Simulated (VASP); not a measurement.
# YIn (P4/mmm) in VASP: a series of runs

Runs on YIn. Level: PBEsol. Tasks: single point.

Everything below comes from runs of VASP 6.6.1. Logs are shortened: lines on timing, memory, paths and dates and some standing lists are left out, and cuts for length are marked.

### 1 The cell of the first run

Symmetry: P4/mmm, No. 123, tetragonal system. The conventional cell has a = 3.301 Å, b = 3.301 Å, c = 4.673 Å, α = 90.00°, β = 90.00°, γ = 90.00°. Y (site symmetry 4/mmm) has 4 Y at 3.30 Å and 8 In at 3.30 Å within 4.3 Å. In (site symmetry 4/mmm) has 4 In at 3.30 Å and 8 Y at 3.30 Å within 4.3 Å.

### 2 Single point, PBEsol (25.45 Å³/atom)

The input, INCAR:

```
SYSTEM = YIn
PREC     = Accurate       ! precision mode
ENCUT    = 520            ! plane-wave cutoff, eV
EDIFF    = 1E-7           ! SCF threshold, eV
ISMEAR   = 0              ! smearing method
SIGMA    = 0.15           ! smearing width, eV
LREAL    = .FALSE.        ! projectors in reciprocal space
LASPH    = .TRUE.         ! aspherical terms in the spheres
NELM     = 100            ! most SCF steps
ALGO     = Fast           ! electronic algorithm
ISIF     = 2              ! what is computed and relaxed
LWAVE    = .FALSE.        ! write WAVECAR
LCHARG   = .FALSE.        ! write CHGCAR
GGA      = PS             ! functional
NBANDS   = 19             ! bands
```

The input, KPOINTS:

```
regular mesh
0
G
  14 14 14
  0 0 0
```

The input, POSCAR:

```
YIn
1.0
    3.3006507518      0.0000000000      0.0000000000
    0.0000000000      3.3006507518      0.0000000000
    0.0000000000      0.0000000000      4.6730613344
Y In
1 1
Direct
    0.5000000000      0.5000000000      0.5000000000
    0.0000000000      0.0000000000      0.0000000000
```

Potentials or basis: VASP PAW PBE potentials, release 64 (Y_sv, In_d).

Launch:

```sh
$ cat potpaw_PBE.64/Y_sv/POTCAR potpaw_PBE.64/In_d/POTCAR > POTCAR
$ mpirun -np 1 vasp_std > vasp.out
```

OUTCAR:

```text
SYSTEM = YIn
   PREC = Accurate
   ENCUT = 520
   EDIFF = 1E-7
   ISMEAR = 0
   LREAL = .FALSE.
   LASPH = .TRUE.
   NELM = 100
   ISIF = 2
   GGA = PS

 ion  position               nearest neighbor table
   1  0.500  0.500  0.500-   2 3.30   2 3.30   2 3.30   2 3.30   2 3.30   2 3.30   2 3.30   2 3.30

   2  0.000  0.000  0.000-   1 3.30   1 3.30   1 3.30   1 3.30   1 3.30   1 3.30   1 3.30   1 3.30

  LATTYP: Found a simple tetragonal cell.
 ALAT       =     3.3006507518
 C/A-ratio  =     1.4158000000

  Lattice vectors:

 A1 = (   3.3006507518,   0.0000000000,   0.0000000000)
 A2 = (   0.0000000000,   3.3006507518,   0.0000000000)
 A3 = (   0.0000000000,   0.0000000000,   4.6730613344)

Analysis of symmetry for initial positions (statically):
=====================================================================
 Subroutine PRICEL returns:
 Original cell was already a primitive cell.

 Routine SETGRP: Setting up the symmetry group for a
 simple tetragonal supercell.

 Subroutine GETGRP returns: Found 16 space group operations
 (whereof 16 operations were pure point group operations)
 out of a pool of 16 trial point group operations.

The static configuration has the point symmetry D_4h.

Analysis of symmetry for dynamics (positions and initial velocities):
=====================================================================
 Subroutine PRICEL returns:
 Original cell was already a primitive cell.

 Routine SETGRP: Setting up the symmetry group for a
 simple tetragonal supercell.

 Subroutine GETGRP returns: Found 16 space group operations
 (whereof 16 operations were pure point group operations)
 out of a pool of 16 trial point group operations.

The dynamic configuration has the point symmetry D_4h.

 Subroutine INISYM returns: Found 16 space group operations
 (whereof 16 operations are pure point group operations),
 and found     1 'primitive' translations

----------------------------------------------------------------------------------------

                                     Primitive cell

  volume of cell :      50.9097

  direct lattice vectors                    reciprocal lattice vectors
     3.300650752  0.000000000  0.000000000     0.302970558  0.000000000  0.000000000
     0.000000000  3.300650752  0.000000000     0.000000000  0.302970558  0.000000000
     0.000000000  0.000000000  4.673061334     0.000000000  0.000000000  0.213992483

  length of vectors
     3.300650752  3.300650752  4.673061334     0.302970558  0.302970558  0.213992483

  position of ions in fractional coordinates (direct lattice)
     0.500000000  0.500000000  0.500000000
     0.000000000  0.000000000  0.000000000

  ion indices of the primitive-cell ions
   primitive index   ion index
                 1           1
                 2           2

----------------------------------------------------------------------------------------

 KPOINTS: regular mesh

Automatic generation of k-mesh.
 Grid dimensions read from file:
 generate k-points for:   14   14   14

 Generating k-lattice:

  Cartesian coordinates                     Fractional coordinates (reciprocal lattice)
     0.021640754  0.000000000  0.000000000     0.071428571  0.000000000  0.000000000
     0.000000000  0.021640754  0.000000000     0.000000000  0.071428571  0.000000000
     0.000000000  0.000000000  0.015285177     0.000000000  0.000000000  0.071428571

  Length of vectors
     0.021640754  0.021640754  0.015285177

  Shift w.r.t. Gamma in fractional coordinates (k-lattice)
     0.000000000  0.000000000  0.000000000

 Subroutine IBZKPT returns following result:
 ===========================================

 Found    288 irreducible k-points:

 Following reciprocal coordinates:
            Coordinates               Weight
  0.000000  0.000000  0.000000      1.000000
  0.071429  0.000000  0.000000      4.000000
  0.142857  0.000000  0.000000      4.000000
  0.214286  0.000000  0.000000      4.000000
  0.285714  0.000000  0.000000      4.000000
  0.357143  0.000000  0.000000      4.000000
[... 16 lines left out ...]
  0.285714  0.214286  0.000000      8.000000
  0.357143  0.214286  0.000000      8.000000
 [... further k-points ...]
   k-points           NKPTS =    288   k-points in BZ     NKDIM =    288   number of bands    NBANDS=     19
   number of dos      NEDOS =    301   number of ions     NIONS =      2
   total plane-waves  NPLWV =  28224
   dimension x,y,z NGX =    28 NGY =   28 NGZ =   36
   dimension x,y,z NGXF=    56 NGYF=   56 NGZF=   72
   ions per type =               1   1
   NGX,Y,Z   is equivalent  to a cutoff of  14.10, 14.10, 12.81 a.u.
   NGXF,Y,Z  is equivalent  to a cutoff of  28.21, 28.21, 25.61 a.u.
 SYSTEM =  YIn
   PREC   = accura    normal or accurate (medium, high low for compatibility)
   ISTART =      0    job   : 0-new  1-cont  2-samecut
   ICHARG =      2    charge: 1-file 2-atom 10-const
   ISPIN  =      1    spin polarized calculation?
   LNONCOLLINEAR =      F non collinear calculations
   LSORBIT =      F    spin-orbit coupling
   LASPH  =      T    aspherical Exc in radial PAW
   ENCUT  =  520.0 eV  38.22 Ry    6.18 a.u.   6.14  6.14  8.69*2*pi/ulx,y,z
   NELM   =    100;   NELMIN=  2; NELMDL= -5     # of ELM steps
   EDIFF  = 0.1E-06   stopping-criterion for ELM
   LREAL  =      F    real-space projection
   EDIFFG = 0.1E-05   stopping-criterion for IOM
   NSW    =      0    number of steps for IOM
   IBRION =     -1    ionic relax: 0-MD 1-quasi-New 2-CG
   NFREE  =      0    steps in history (QN), initial steepest desc. (CG)
   ISIF   =      2    stress and relaxation
   ISYM   =      2    0-nonsym 1-usesym 2-fastsym
   POTIM  = 0.5000    time-step for ionic-motion
   TEBEG  =    0.0;   TEEND  =   0.0 temperature during run
   PSTRESS=    0.0 pullay stress
   NELECT =      24.0000    total number of electrons
   NUPDOWN=      -1.0000    fix difference up-down
   EMIN   =  10.00;   EMAX   =-10.00  energy-range for DOS
   EFERMI =   0.00;   METHOD = LEGACY
   ISMEAR =     0;   SIGMA  =   0.15  broadening in eV -4-tet -1-fermi 0-gaus
   EFERMI_NEDOS =   21; number of points for ismear=-14 and -15
   IALGO  =     68    algorithm
   IMIX   =      4    mixing-type and parameters
     AMIX     =   0.40;   BMIX     =  1.00
     AMIX_MAG =   1.60;   BMIX_MAG =  1.00
  volume/ion in A,a.u.               =      25.45       171.78
  Fermi-wavevector in a.u.,A,eV,Ry     =   1.274124  2.407745 22.087589  1.623392
  Thomas-Fermi vector in A             =   2.406909
   LORBIT       =      0    0 simple, 1 ext, 2 COOP (PROOUT), +10 PAW based schemes
   GGA     = PS    functional components
   LHFCALC =     F    Hartree Fock is set to
   AEXX    =    0.0000 exact exchange contribution
   IVDW    =     0    specifies the selected vdW correction
   LEPSILON=     F    determine dielectric tensor
   LRPA    =     F    only Hartree local field effects (RPA)
 non-spin polarized calculation
 RMM-DIIS sequential band-by-band and
 Gauss-broadening in eV      SIGMA  =   0.15
  energy-cutoff  :      520.00
  volume of cell :       50.91
 maximum number of plane-waves:      1400
 NGX is ok and might be reduce to    28
   NGX = 13   NGY = 13   NGZ = 17

 number of electron      23.9999999 magnetization

 Free energy of the ion-electron system (eV)
  ---------------------------------------------------
  ext. energy  EPLUGINS =         0.00000000
  ---------------------------------------------------
  free energy    TOTEN  =       -10.86871277 eV

  energy without entropy =      -10.84833745  energy(sigma->0) =      -10.85852511

 E-fermi :   6.0281     XC(G=0): -10.5728

 val. band max:        6.0210331276   @ k =   0.4286   0.0714   0.5000
 cond. band min:       6.0326364029   @ k =   0.3571   0.3571   0.0000
 fundamental gap:      0.0116032753
 Fermi energy:         6.0280557430

 k-point     1 :       0.0000    0.0000    0.0000
  band No.  band energies     occupation
      1     -36.6201      2.00000
      2     -16.6948      2.00000
      3     -16.3366      2.00000
      4     -16.3366      2.00000
      5      -8.3412      2.00000
      6      -8.1482      2.00000
[... 11 lines left out ...]
     18      11.7770      0.00000
     19      12.4097      0.00000

 k-point     2 :       0.0714    0.0000    0.0000
  band No.  band energies     occupation
      1     -36.6171      2.00000
      2     -16.6911      2.00000
      3     -16.3715      2.00000
      4     -16.3337      2.00000
      5      -8.3296      2.00000
      6      -8.1414      2.00000
[... 11 lines left out ...]
     18      12.1645      0.00000
     19      12.8323      0.00000

 k-point     3 :       0.1429    0.0000    0.0000
  band No.  band energies     occupation
      1     -36.6088      2.00000
      2     -16.6805      2.00000
      3     -16.4681      2.00000
      4     -16.3255      2.00000
      5      -8.3001      2.00000
      6      -8.1193      2.00000
[... 11 lines left out ...]
     18      12.7371      0.00000
     19      13.0931      0.00000

 k-point     4 :       0.2143    0.0000    0.0000
  band No.  band energies     occupation
      1     -36.5966      2.00000
      2     -16.6652      2.00000
      3     -16.6046      2.00000
      4     -16.3137      2.00000
      5      -8.2661      2.00000
      6      -8.0786      2.00000
[... 11 lines left out ...]
     18      13.1558      0.00000
     19      13.3756      0.00000

 k-point     5 :       0.2857    0.0000    0.0000
  band No.  band energies     occupation
      1     -36.5831      2.00000
      2     -16.7520      2.00000
      3     -16.6482      2.00000
      4     -16.3006      2.00000
      5      -8.2392      2.00000
      6      -8.0811      2.00000
[... 11 lines left out ...]
     18      13.0720      0.00000
     19      14.0993      0.00000

 k-point     6 :       0.3571    0.0000    0.0000
  band No.  band energies     occupation
      1     -36.5709      2.00000
      2     -16.8815      2.00000
      3     -16.6327      2.00000
      4     -16.2887      2.00000
      5      -8.2215      2.00000
      6      -8.1041      2.00000
[... 11 lines left out ...]
     18      12.8554      0.00000
     19      15.0069      0.00000

 k-point     7 :       0.4286    0.0000    0.0000
  band No.  band energies     occupation
      1     -36.5624      2.00000
      2     -16.9693      2.00000
      3     -16.6220      2.00000
      4     -16.2805      2.00000
      5      -8.2116      2.00000
      6      -8.1199      2.00000
[... 11 lines left out ...]
     18      12.6313      0.00000
     19      15.1025      0.00000

 k-point     8 :       0.5000    0.0000    0.0000
  band No.  band energies     occupation
      1     -36.5593      2.00000
      2     -17.0004      2.00000
      3     -16.6182      2.00000
      4     -16.2775      2.00000
      5      -8.2083      2.00000
      6      -8.1255      2.00000
[... 256 lines left out ...]
 k-point    20 :       0.4286    0.1429    0.0000
  band No.  band energies     occupation
      1     -36.5514      2.00000
      2     -16.9507      2.00000
      3     -16.6064      2.00000
      4     -16.4031      2.00000
      5      -8.1466      2.00000
      6      -8.1245      2.00000
[... 11 lines left out ...]
     18      12.8530      0.00000
     19      13.8463      0.00000

 k-point    21 :       0.5000    0.1429    0.0000
  band No.  band energies     occupation
      1     -36.5484      2.00000
      2     -16.9813      2.00000
      3     -16.6025      2.00000
      4     -16.3997      2.00000
      5      -8.1438      2.00000
      6      -8.1304      2.00000
[... 11 lines left out ...]
     18      13.3052      0.00000
     19      13.8064      0.00000

 k-point    22 :       0.2143    0.2143    0.0000
  band No.  band energies     occupation
      1     -36.5735      2.00000
      2     -16.6346      2.00000
      3     -16.5869      2.00000
      4     -16.5622      2.00000
      5      -8.1470      2.00000
      6      -8.0688      2.00000
[... 11 lines left out ...]
     18      11.9477      0.00000
     19      14.2895      0.00000

 k-point    23 :       0.2857    0.2143    0.0000
  band No.  band energies     occupation
      1     -36.5601      2.00000
      2     -16.7193      2.00000
      3     -16.6169      2.00000
      4     -16.5564      2.00000
      5      -8.1046      2.00000
      6      -8.0958      2.00000
[... 11 lines left out ...]
     18      12.3720      0.00000
     19      14.1852      0.00000

 k-point    24 :       0.3571    0.2143    0.0000
  band No.  band energies     occupation
      1     -36.5481      2.00000
      2     -16.8451      2.00000
      3     -16.6008      2.00000
      4     -16.5414      2.00000
      5      -8.1249      2.00000
      6      -8.1122      2.00000
[... 11 lines left out ...]
     18      12.6712      0.00000
     19      13.8453      0.00000

 [... further k-points ...]
[... 5 lines left out ...]
  --------------------------------------------------------------------------------------
  -------------------------------------------------------------------------------------
  Total        0.2215688      0.2215688     -1.2291832      0.0000000     -0.0000000      0.0000000
  in kB        6.9729818      6.9729818    -38.6835729      0.0000000     -0.0000000      0.0000000
  external PRESSURE =      -8.2458698 kB  Pullay stress =       0.0000000 kB

 VOLUME and BASIS-vectors are now :
 -----------------------------------------------------------------------------
  energy-cutoff  :      520.00
  volume of cell :       50.91
      direct lattice vectors                 reciprocal lattice vectors
     3.300650752  0.000000000  0.000000000     0.302970558  0.000000000  0.000000000
     0.000000000  3.300650752  0.000000000     0.000000000  0.302970558  0.000000000
     0.000000000  0.000000000  4.673061334     0.000000000  0.000000000  0.213992483

 POSITION                                       TOTAL-FORCE (eV/Angst)
 -----------------------------------------------------------------------------------
      1.65033      1.65033      2.33653         0.000000      0.000000      0.000000
      0.00000      0.00000      0.00000         0.000000      0.000000      0.000000
 -----------------------------------------------------------------------------------
    total drift:                               -0.000000      0.000000      0.000000

  FREE ENERGIE OF THE ION-ELECTRON SYSTEM (eV)
  ---------------------------------------------------
  free  energy   TOTEN  =       -10.8687127713 eV

  energy  without entropy=      -10.8483374482  energy(sigma->0) =      -10.85852511
```

Run time: 5.1 min. Hardware: 1 thread of Intel Xeon 6975P-C (Granite Rapids), shared host; peak memory 0.44 GiB.

What came out:

```yaml
Free_energy: -10.8687 eV
Pressure: -0.8 GPa
Band_gap_on_the_k_mesh: zero (bands 12 and 13 overlap by 2.02 eV)
```

Stress tensor (GPa, compression positive):
```
 0.70  0.00  0.00
 0.00  0.70  0.00
 0.00  0.00 -3.87
```

Caveat: the PAW data sets were made with another functional, which shifts forces and pressure a little; spin-orbit coupling is left out, which moves the levels of the heavy elements.

### 3 Single point, PBEsol (25.45 Å³/atom)

Changes to INCAR since step 2:

```diff
@@ -3,3 +3,3 @@
 ENCUT    = 520            ! plane-wave cutoff, eV
-EDIFF    = 1E-7           ! SCF threshold, eV
+EDIFF    = 1E-6           ! SCF threshold, eV
 ISMEAR   = 0              ! smearing method
```

The input, KPOINTS:

```
Automatic mesh
0
G
  14 14 14
  0 0 0
```

The input, POSCAR:

```
YIn
1.0
    3.7931850489      0.0000000000      0.0000000000
    0.0000000000      3.7931850489      0.0000000000
    0.0000000000      0.0000000000      3.5382830136
Y In
1 1
Direct
    0.5000000000      0.5000000000      0.5000000000
    0.0000000000      0.0000000000      0.0000000000
```

Potentials or basis: VASP PAW PBE potentials, release 64 (Y_sv, In_d).

Launch:

```sh
$ cat potpaw_PBE.64/Y_sv/POTCAR potpaw_PBE.64/In_d/POTCAR > POTCAR
$ mpirun -np 1 vasp_std > vasp.out
```

Wall time 3.1 min (1 thread of Intel Xeon 6975P-C (Granite Rapids), shared host); peak memory 0.42 GiB.

It converged, with:

```
Free energy            : -10.9157 eV
Pressure               : 0.0 GPa
Band gap on the k mesh : zero (bands 12 and 13 overlap by 2.72 eV)
```

Stress tensor (GPa, compression positive):
```
-0.53  0.00  0.00
 0.00 -0.53  0.00
 0.00  0.00  0.98
```

Levels at points of the mesh, in eV from the Fermi level:
```
           k point  band 10  band 11  band 12  band 13  band 14  band 15
(0.00, 0.00, 0.00)    -8.23    -0.39    -0.36     2.66     2.66     3.35
(0.50, 0.00, 0.00)    -5.93    -4.25     0.00     0.30     1.31     3.82
(0.50, 0.50, 0.00)    -5.61    -1.61    -1.61    -0.60     2.66     2.66
(0.00, 0.00, 0.50)    -5.40    -4.12     0.24     0.39     0.39     3.46
(0.50, 0.00, 0.50)    -5.15    -1.58    -1.19    -0.26     1.91     2.20
(0.50, 0.50, 0.50)    -2.61    -2.59    -2.59    -2.44     3.89     3.89
```

Caveat: the PAW data sets were made with another functional, which shifts forces and pressure a little; spin-orbit coupling is left out, which moves the levels of the heavy elements.

### 4 Single point, PBEsol (26.81 Å³/atom)

This run uses another cell than the first one, of 26.81 Å³/atom.

The input, INCAR:

```
ALGO = Fast
EDIFF = 1E-6
ENCUT = 520
GGA = PS
ISIF = 2
ISMEAR = 0
LASPH = T
LCHARG = F
LREAL = F
LWAVE = F
NBANDS = 19
NELM = 60
PREC = Accurate
SIGMA = 0.15
```

The input, KPOINTS:

```
k-points
0
Gamma
  14 14 14
```

The input, POSCAR:

```
YIn
1.0
    3.6001549768      0.0000000000      0.0000000000
    0.0000000000      3.6001549768      0.0000000000
    0.0000000000      0.0000000000      4.1372980993
Y In
1 1
Direct
    0.5000000000      0.5000000000      0.5000000000
    0.0000000000      0.0000000000      0.0000000000
```

Launch:

```sh
$ cat potpaw_PBE.64/Y_sv/POTCAR potpaw_PBE.64/In_d/POTCAR > POTCAR
$ mpirun -np 1 vasp_std > vasp.out
```

Wall time 3.5 min (1 thread of Intel Xeon 6975P-C (Granite Rapids), shared host); peak memory 0.44 GiB.

The run converged. Its results:

| Item | Value |
| --- | --- |
| Free energy | -10.8983 eV |
| Pressure | -3.1 GPa |
| Band gap on the k mesh | zero (bands 12 and 13 overlap by 2.62 eV) |

Stress tensor (GPa, compression positive):
```
-3.20  0.00  0.00
 0.00 -3.20  0.00
 0.00  0.00 -2.83
```

Levels at points of the mesh, in eV from the Fermi level:
```csv
k point,band 8,band 9,band 10,band 11,band 12,band 13,band 14,band 15,band 16,band 17
"(0.00, 0.00, 0.00)",-14.15,-14.13,-7.94,-0.45,-0.22,1.47,3.35,3.35,3.92,3.92
"(0.50, 0.00, 0.00)",-14.14,-14.07,-5.31,-3.90,-0.35,0.26,1.39,3.47,5.30,5.67
"(0.50, 0.50, 0.00)",-14.11,-14.00,-4.54,-1.10,-1.10,0.11,1.56,1.56,3.90,4.34
"(0.00, 0.00, 0.50)",-14.15,-14.12,-6.20,-4.17,-0.03,1.28,1.28,3.16,4.03,7.03
"(0.50, 0.00, 0.50)",-14.16,-14.04,-5.31,-1.80,-1.18,-0.52,2.37,2.80,3.83,4.89
"(0.50, 0.50, 0.50)",-14.04,-14.00,-2.38,-2.33,-2.33,-2.33,3.64,3.93,3.93,4.05
```

Caveat: the cell stands under tension; the PAW data sets were made with another functional, which shifts forces and pressure a little; spin-orbit coupling is left out, which moves the levels of the heavy elements.

[end of part 1 of 2]
